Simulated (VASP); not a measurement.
# Ti4Pb2O9F2 (Ti4Pb2O9F2 (C2/m)) (C2/m) in VASP: single point with PBEsol

Aim: the single point of Ti4Pb2O9F2 (Ti4Pb2O9F2 (C2/m)) with PBEsol.

All numbers are computed with VASP 6.6.1; they aren't measurements. Logs are shortened: lines on timing, memory, paths and dates and some standing lists are left out, and cuts for length are marked.

### 1 The cell of the first run

The structure is monoclinic, space group C2/m (No. 12). Conventional cell: a = 14.735 Å, b = 3.803 Å, c = 10.257 Å, α = 90.00°, β = 133.16°, γ = 90.00°. Ti (site symmetry m) has 5 O at 1.76 to 2.06 Å and 1 F at 2.28 Å within 2.3 Å. Ti (site symmetry m) has 6 O at 1.91 to 1.99 Å within 2.5 Å. Within 3.2 Å of Pb (site symmetry m) lie 3 F at 2.43 to 2.56 Å and 5 O at 2.49 to 3.11 Å. O (site symmetry m) has 3 Ti at 1.95 to 1.98 Å and 2 O at 2.55 Å within 2.6 Å. Within 2.6 Å of O (site symmetry m) lie 3 Ti at 1.92 to 2.06 Å and 2 O at 2.55 Å. O (site symmetry 2/m) has 2 Ti at 1.86 Å within 2.5 Å. O (site symmetry m) has 2 Ti at 1.91 to 1.99 Å and 1 O at 2.49 Å and 2 Pb at 2.49 Å within 2.5 Å. Within 2.3 Å of O (site symmetry m) lie 2 Ti at 1.76 to 1.98 Å.

### 2 Single point, PBEsol

Contents of INCAR:

```
SYSTEM = Ti4Pb2O9F2
ALGO = Normal
EDIFF = 1E-6
ENCUT = 520
GGA = PS
ISIF = 2
ISMEAR = -1
LASPH = .True.
LCHARG = .False.
LREAL = Auto
LWAVE = .False.
NBANDS = 167
NELM = 60
PREC = Accurate
SIGMA = 0.01
```

Contents of KPOINTS:

```
Automatic mesh
0
Gamma
  1 1 1
  0.25 0.25 0.25
```

Contents of POSCAR:

```
Ti4Pb2O9F2
1.0
    0.0000000000     -7.6057033510      0.0000000000
   -7.3676316248     -1.9014258378     -0.0369712929
   -0.3146277434     -1.9014258378     -7.4838422475
Ti Pb O F
8 4 18 4
Direct
    0.1699436518      0.0946295282      0.2255958648
    0.3300563482      0.9053704718      0.7744041352
    0.1893670550      0.6958564961      0.5466752838
    0.3106329450      0.3041435039      0.4533247162
    0.6699436518      0.0946295282      0.2255958648
    0.8300563483      0.9053704718      0.7744041352
    0.6893670550      0.6958564961      0.5466752838
    0.8106329450      0.3041435039      0.4533247162
    0.4587197934      0.3258300099      0.8392908165
    0.0412802066      0.6741699901      0.1607091835
    0.9587197934      0.3258300099      0.8392908165
    0.5412802066      0.6741699901      0.1607091835
    0.4012565206      0.1532801066      0.2416938111
    0.0987434794      0.8467198934      0.7583061889
    0.0742016644      0.2733190160      0.4298743262
    0.4257983356      0.7266809840      0.5701256738
    0.2500000000      0.0000000000      0.0000000000
    0.2809351848      0.5396509632      0.3366082976
    0.2190648152      0.4603490368      0.6633917024
    0.1904364206      0.8864308400      0.3518234776
    0.3095635794      0.1135691600      0.6481765224
    0.9012565206      0.1532801066      0.2416938111
    0.5987434794      0.8467198934      0.7583061889
    0.5742016644      0.2733190160      0.4298743262
    0.9257983356      0.7266809840      0.5701256738
    0.7500000000      0.0000000000      0.0000000000
    0.7809351848      0.5396509632      0.3366082976
    0.7190648152      0.4603490368      0.6633917024
    0.6904364206      0.8864308400      0.3518234776
    0.8095635794      0.1135691600      0.6481765224
    0.1430662527      0.3644564711      0.0632785181
    0.3569337473      0.6355435289      0.9367214819
    0.6430662527      0.3644564711      0.0632785181
    0.8569337473      0.6355435289      0.9367214819
```

Potentials or basis: VASP PAW PBE potentials, release 64 (Ti_sv, Pb_d, O, F).

Run with:

```bash
$ cat potpaw_PBE.64/Ti_sv/POTCAR potpaw_PBE.64/Pb_d/POTCAR potpaw_PBE.64/O/POTCAR potpaw_PBE.64/F/POTCAR > POTCAR
$ mpirun -np 1 vasp_std > vasp.out
```

OUTCAR:

```text
SYSTEM = Ti4Pb2O9F2
   EDIFF = 1E-6
   ENCUT = 520
   GGA = PS
   ISIF = 2
   ISMEAR = -1
   LASPH = .True.
   LREAL = Auto
   NELM = 60
   PREC = Accurate

 ion  position               nearest neighbor table
   1  0.170  0.095  0.226-  20 1.76  17 1.86  13 1.95  22 1.95  15 2.06  31 2.28
   2  0.330  0.905  0.774-  21 1.76  17 1.86  14 1.95  23 1.95  16 2.06  32 2.28
   3  0.189  0.696  0.547-  19 1.91  25 1.92  16 1.92  20 1.98  14 1.98  18 1.99  10 3.47  12 3.47

   4  0.311  0.304  0.453-  18 1.91  24 1.92  15 1.92  21 1.98  13 1.98  19 1.99   9 3.47  11 3.47

   5  0.670  0.095  0.226-  29 1.76  26 1.86  22 1.95  13 1.95  24 2.06  33 2.28
   6  0.830  0.905  0.774-  30 1.76  26 1.86  14 1.95  23 1.95  25 2.06  34 2.28
   7  0.689  0.696  0.547-  28 1.91  16 1.92  25 1.92  29 1.98  23 1.98  27 1.99  12 3.47  10 3.47

   8  0.811  0.304  0.453-  27 1.91  15 1.92  24 1.92  30 1.98  22 1.98  28 1.99  11 3.47   9 3.47

   9  0.459  0.326  0.839-  32 2.43  28 2.49  19 2.49  31 2.56  33 2.56  30 2.88  21 2.88   4 3.47
                             8 3.47  11 3.80  11 3.80  10 4.07  12 4.07
  10  0.041  0.674  0.161-  31 2.43  27 2.49  18 2.49  32 2.56  34 2.56  29 2.88  20 2.88   3 3.47
                             7 3.47  12 3.80  12 3.80   9 4.07  11 4.07
  11  0.959  0.326  0.839-  34 2.43  19 2.49  28 2.49  33 2.56  31 2.56  21 2.88  30 2.88   8 3.47
                             4 3.47   9 3.80   9 3.80  12 4.07  10 4.07
  12  0.541  0.674  0.161-  33 2.43  18 2.49  27 2.49  34 2.56  32 2.56  20 2.88  29 2.88   7 3.47
                             3 3.47  10 3.80  10 3.80  11 4.07   9 4.07
  13  0.401  0.153  0.242-   1 1.95   5 1.95   4 1.98
  14  0.099  0.847  0.758-   6 1.95   2 1.95   3 1.98
  15  0.074  0.273  0.430-   8 1.92   4 1.92   1 2.06
  16  0.426  0.727  0.570-   7 1.92   3 1.92   2 2.06
  17  0.250  0.000  0.000-   1 1.86   2 1.86
  18  0.281  0.540  0.337-   4 1.91   3 1.99  12 2.49  10 2.49
  19  0.219  0.460  0.663-   3 1.91   4 1.99  11 2.49   9 2.49
  20  0.190  0.886  0.352-   1 1.76   3 1.98  12 2.88  10 2.88
  21  0.310  0.114  0.648-   2 1.76   4 1.98  11 2.88   9 2.88
  22  0.901  0.153  0.242-   5 1.95   1 1.95   8 1.98
  23  0.599  0.847  0.758-   2 1.95   6 1.95   7 1.98
  24  0.574  0.273  0.430-   4 1.92   8 1.92   5 2.06
  25  0.926  0.727  0.570-   3 1.92   7 1.92   6 2.06
  26  0.750  0.000  0.000-   5 1.86   6 1.86
  27  0.781  0.540  0.337-   8 1.91   7 1.99  10 2.49  12 2.49
  28  0.719  0.460  0.663-   7 1.91   8 1.99   9 2.49  11 2.49
  29  0.690  0.886  0.352-   5 1.76   7 1.98  10 2.88  12 2.88
  30  0.810  0.114  0.648-   6 1.76   8 1.98   9 2.88  11 2.88
  31  0.143  0.364  0.063-   1 2.28  10 2.43   9 2.56  11 2.56
  32  0.357  0.636  0.937-   2 2.28   9 2.43  10 2.56  12 2.56
  33  0.643  0.364  0.063-   5 2.28  12 2.43  11 2.56   9 2.56
  34  0.857  0.636  0.937-   6 2.28  11 2.43  12 2.56  10 2.56

  Warning from LATTYP: Got some problem with cell dimensions!
  Tried to take original basis but could not verify dimensions!
  LATTYP: Found a triclinic cell.
 ALAT       =     7.7280208087
 B/A-ratio  =     1.3272145581
 C/A-ratio  =     1.4756133616
 COS(alpha) =     0.0155905310
 COS(beta)  =     0.5840522748
 COS(gamma) =     0.6751100770

  Lattice vectors:

 A1 = (   0.3146277434,   1.9014258378,   7.4838422475)
 A2 = (  -7.0530038814,   0.0000000000,   7.4468709546)
 A3 = (   7.6822593682,  -3.8028516754,   7.5208135404)

Analysis of symmetry for initial positions (statically):
=====================================================================
 Subroutine PRICEL returns following result:

  LATTYP: Found a base centered monoclinic cell.
 ALAT       =    14.7354487730
 B/A-ratio  =     0.2580750498
 C/A-ratio  =     0.6960589990
 COS(beta)  =    -0.6839936913

  Lattice vectors:

 A1 = (  -7.3676316248,  -1.9014258378,  -0.0369712929)
 A2 = (  -7.3676316248,   1.9014258377,  -0.0369712929)
 A3 = (   7.0530038814,   0.0000000000,  -7.4468709546)

   2 primitive cells build up your supercell.

 Routine SETGRP: Setting up the symmetry group for a
 triclinic supercell.

 Subroutine GETGRP returns: Found  2 space group operations
 (whereof  2 operations were pure point group operations)
 out of a pool of  2 trial point group operations.

The static configuration has the point symmetry S_2 .

Analysis of symmetry for dynamics (positions and initial velocities):
=====================================================================
 Subroutine PRICEL returns following result:

  LATTYP: Found a base centered monoclinic cell.
 ALAT       =    14.7354487730
 B/A-ratio  =     0.2580750498
 C/A-ratio  =     0.6960589990
 COS(beta)  =    -0.6839936913

  Lattice vectors:

 A1 = (  -7.3676316248,  -1.9014258378,  -0.0369712929)
 A2 = (  -7.3676316248,   1.9014258377,  -0.0369712929)
 A3 = (   7.0530038814,   0.0000000000,  -7.4468709546)

   2 primitive cells build up your supercell.

 Routine SETGRP: Setting up the symmetry group for a
 triclinic supercell.

 Subroutine GETGRP returns: Found  2 space group operations
 (whereof  2 operations were pure point group operations)
 out of a pool of  2 trial point group operations.

The dynamic configuration has the point symmetry S_2 .

 Subroutine INISYM returns: Found  2 space group operations
 (whereof  2 operations are pure point group operations),
 and found     2 'primitive' translations

----------------------------------------------------------------------------------------

                                     Primitive cell

  volume of cell :     209.6381

  direct lattice vectors                    reciprocal lattice vectors
    -7.367631625 -1.901425838 -0.036971293    -0.067543403 -0.262960558 -0.063971013
    -7.367631625  1.901425838 -0.036971293    -0.067543403  0.262960558 -0.063971013
     7.053003881  0.000000000 -7.446870955     0.000670662  0.000000000 -0.133649398

  length of vectors
     7.609124973  7.609124973 10.256741723     0.278931277  0.278931277  0.133651080

  position of ions in fractional coordinates (direct lattice)
     0.660112697  0.660112696  0.225595865
     0.339887303  0.339887304  0.774404135
     0.621265890  0.621265890  0.546675284
     0.378734110  0.378734110  0.453324716
     0.082560413  0.082560413  0.839290816
     0.917439587  0.917439587  0.160709184
[... 9 lines left out ...]
     0.713867495  0.713867495  0.063278518
     0.286132505  0.286132505  0.936721482

  ion indices of the primitive-cell ions
   primitive index   ion index
                 1           1
                 2           2
                 3           3
                 4           4
                 5          11
                 6          10
[... 9 lines left out ...]
                16          31
                17          32

----------------------------------------------------------------------------------------

 KPOINTS: Automatic mesh

Automatic generation of k-mesh.
 Grid dimensions read from file:
 generate k-points for:    1    1    1

 Generating k-lattice:

  Cartesian coordinates                     Fractional coordinates (reciprocal lattice)
     0.033771701 -0.131480279  0.031985507     1.000000000 -0.000000000 -0.000000000
    -0.135757467  0.000000000  0.005707371     0.000000000  1.000000000  0.000000000
     0.000670662  0.000000000 -0.133649398     0.000000000  0.000000000  1.000000000

  Length of vectors
     0.139465638  0.135877386  0.133651080

  Shift w.r.t. Gamma in fractional coordinates (k-lattice)
     0.250000000  0.250000000  0.250000000

 Subroutine IBZKPT returns following result:
 ===========================================

 Found      1 irreducible k-points:

 Following reciprocal coordinates:
            Coordinates               Weight
  0.250000  0.250000  0.250000      2.000000
   k-points           NKPTS =      1   k-points in BZ     NKDIM =      1   number of bands    NBANDS=    167
   number of dos      NEDOS =    301   number of ions     NIONS =     34
   total plane-waves  NPLWV = 216000
   dimension x,y,z NGX =    60 NGY =   60 NGZ =   60
   dimension x,y,z NGXF=   120 NGYF=  120 NGZF=  120
   ions per type =               8   4  18   4
   NGX,Y,Z   is equivalent  to a cutoff of  13.11, 13.11, 12.91 a.u.
   NGXF,Y,Z  is equivalent  to a cutoff of  26.23, 26.22, 25.81 a.u.
 SYSTEM =  Ti4Pb2O9F2
   PREC   = accura    normal or accurate (medium, high low for compatibility)
   ISTART =      0    job   : 0-new  1-cont  2-samecut
   ICHARG =      2    charge: 1-file 2-atom 10-const
   ISPIN  =      1    spin polarized calculation?
   LNONCOLLINEAR =      F non collinear calculations
   LSORBIT =      F    spin-orbit coupling
   LASPH  =      T    aspherical Exc in radial PAW
   ENCUT  =  520.0 eV  38.22 Ry    6.18 a.u.  14.14 14.15 14.37*2*pi/ulx,y,z
   NELM   =     60;   NELMIN=  2; NELMDL= -5     # of ELM steps
   EDIFF  = 0.1E-05   stopping-criterion for ELM
   LREAL  =      T    real-space projection
   EDIFFG = 0.1E-04   stopping-criterion for IOM
   NSW    =      0    number of steps for IOM
   IBRION =     -1    ionic relax: 0-MD 1-quasi-New 2-CG
   NFREE  =      0    steps in history (QN), initial steepest desc. (CG)
   ISIF   =      2    stress and relaxation
   ISYM   =      2    0-nonsym 1-usesym 2-fastsym
   POTIM  = 0.5000    time-step for ionic-motion
   TEBEG  =    0.0;   TEEND  =   0.0 temperature during run
   PSTRESS=    0.0 pullay stress
   NELECT =     288.0000    total number of electrons
   NUPDOWN=      -1.0000    fix difference up-down
   EMIN   =  10.00;   EMAX   =-10.00  energy-range for DOS
   EFERMI =   0.00;   METHOD = LEGACY
   ISMEAR =    -1;   SIGMA  =   0.01  broadening in eV -4-tet -1-fermi 0-gaus
   EFERMI_NEDOS =   21; number of points for ismear=-14 and -15
   IALGO  =     38    algorithm
   IMIX   =      4    mixing-type and parameters
     AMIX     =   0.40;   BMIX     =  1.00
     AMIX_MAG =   1.60;   BMIX_MAG =  1.00
  volume/ion in A,a.u.               =      12.33        83.22
  Fermi-wavevector in a.u.,A,eV,Ry     =   1.444460  2.729634 28.388082  2.086465
  Thomas-Fermi vector in A             =   2.562753
   LORBIT       =      0    0 simple, 1 ext, 2 COOP (PROOUT), +10 PAW based schemes
   GGA     = PS    functional components
   LHFCALC =     F    Hartree Fock is set to
   AEXX    =    0.0000 exact exchange contribution
   IVDW    =     0    specifies the selected vdW correction
   LEPSILON=     F    determine dielectric tensor
   LRPA    =     F    only Hartree local field effects (RPA)
 non-spin polarized calculation
  energy-cutoff  :      520.00
  volume of cell :      419.28
 maximum number of plane-waves:     11275
 NGX is ok and might be reduce to    56
   NGX = 29   NGY = 29   NGZ = 29

 number of electron     288.0000003 magnetization

 Free energy of the ion-electron system (eV)
  ---------------------------------------------------
  ext. energy  EPLUGINS =         0.00000000
  ---------------------------------------------------
  free energy    TOTEN  =      -278.32343495 eV

  energy without entropy =     -278.32343495  energy(sigma->0) =     -278.32343495

 E-fermi :   4.1858     XC(G=0): -11.1732

 val. band max:        3.9075884564   @ k =   0.2500   0.2500   0.2500
 cond. band min:       6.7727965764   @ k =   0.2500   0.2500   0.2500
 fundamental gap:      2.8652081200
 Fermi energy:         4.1857644434

 k-point     1 :       0.2500    0.2500    0.2500
  band No.  band energies     occupation
      1     -51.9886      2.00000
      2     -51.9860      2.00000
      3     -51.9703      2.00000
      4     -51.9680      2.00000
      5     -51.7589      2.00000
      6     -51.7582      2.00000
[... 148 lines left out ...]
    155       7.7257      0.00000
    156       7.7775      0.00000
 [bands above 156 left out]

------------------------ aborting loop because EDIFF is reached ----------------------------------------

  FORCE on cell =-STRESS in cart. coord.  units (eV):
  Direction    XX          YY          ZZ          XY          YZ          ZX
  --------------------------------------------------------------------------------------
  -------------------------------------------------------------------------------------
  Total        0.6619323      0.7442772      1.0174044      0.0257342     -0.2677188     -0.3726934
  in kB        2.5294370      2.8441010      3.8878000      0.0983378     -1.0230321     -1.4241707
  external PRESSURE =       3.0871127 kB  Pullay stress =       0.0000000 kB

 VOLUME and BASIS-vectors are now :
 -----------------------------------------------------------------------------
  energy-cutoff  :      520.00
  volume of cell :      419.28
      direct lattice vectors                 reciprocal lattice vectors
     0.000000000 -7.605703351  0.000000000     0.033771701 -0.131480279  0.031985507
    -7.367631625 -1.901425838 -0.036971293    -0.135757467  0.000000000  0.005707371
    -0.314627743 -1.901425838 -7.483842248     0.000670662  0.000000000 -0.133649398

 POSITION                                       TOTAL-FORCE (eV/Angst)
 -----------------------------------------------------------------------------------
     -0.76817     -1.90143     -1.69182        -0.118367      0.036580      0.045070
     -6.91409     -5.70428     -5.82899         0.118367     -0.036580     -0.045070
     -5.29881     -3.80285     -4.11696        -0.092606      0.011766      0.023427
     -2.38345     -3.80285     -3.40386         0.092606     -0.011766     -0.023427
     -0.76817     -5.70428     -1.69182        -0.118367      0.036580      0.045070
     -6.91409     -9.50713     -5.82899         0.118367     -0.036580     -0.045070
[... 26 lines left out ...]
     -2.70509     -5.70428     -0.48704         0.037039     -0.012947      0.001855
     -4.97717     -9.50713     -7.03377        -0.037039      0.012947     -0.001855
 -----------------------------------------------------------------------------------
    total drift:                               -0.000000      0.000001      0.000000

  FREE ENERGIE OF THE ION-ELECTRON SYSTEM (eV)
  ---------------------------------------------------
  free  energy   TOTEN  =      -278.3234349496 eV

  energy  without entropy=     -278.3234349496  energy(sigma->0) =     -278.32343495
```

It took 3 min on 1 thread of Intel Xeon Platinum 8259CL at 2.50GHz (Skylake/Cascade Lake), shared host; peak memory 0.51 GiB.

What came out:

```
Free energy            : -278.3234 eV
Pressure               : 0.3 GPa
Largest force          : 0.136 eV/Å
Band gap on the k mesh : 2.87 eV
```

Forces in eV/Å, atoms in the order of the input:
```
Ti  -0.118  0.037  0.045
Ti   0.118 -0.037 -0.045
Ti  -0.093  0.012  0.023
Ti   0.093 -0.012 -0.023
Ti  -0.118  0.037  0.045
Ti   0.118 -0.037 -0.045
Ti  -0.093  0.012  0.023
Ti   0.093 -0.012 -0.023
Pb   0.010 -0.005  0.015
Pb  -0.010  0.005 -0.015
Pb   0.010 -0.005  0.015
Pb  -0.010  0.005 -0.015
O   -0.016 -0.011  0.029
O    0.016  0.011 -0.029
O   -0.003  0.006 -0.016
O    0.003 -0.006  0.016
O    0.000  0.000  0.000
O   -0.055 -0.010 -0.003
O    0.055  0.010  0.003
O    0.129 -0.039 -0.022
O   -0.129  0.039  0.022
O   -0.016 -0.011  0.029
O    0.016  0.011 -0.029
O   -0.003  0.006 -0.016
O    0.003 -0.006  0.016
O    0.000  0.000  0.000
O   -0.055 -0.010 -0.003
O    0.055  0.010  0.003
O    0.129 -0.039 -0.022
O   -0.129  0.039  0.022
F    0.037 -0.013  0.002
F   -0.037  0.013 -0.002
F    0.037 -0.013  0.002
F   -0.037  0.013 -0.002
```

Stress tensor (GPa, compression positive):
```
 0.25  0.01 -0.14
 0.01  0.28 -0.10
-0.14 -0.10  0.39
```

Caveat: the k points lie up to 0.88 Å⁻¹ apart; the PAW data sets were made with another functional, which shifts forces and pressure a little; spin-orbit coupling is left out, which moves the levels of the heavy elements. A k mesh can miss the band edges.
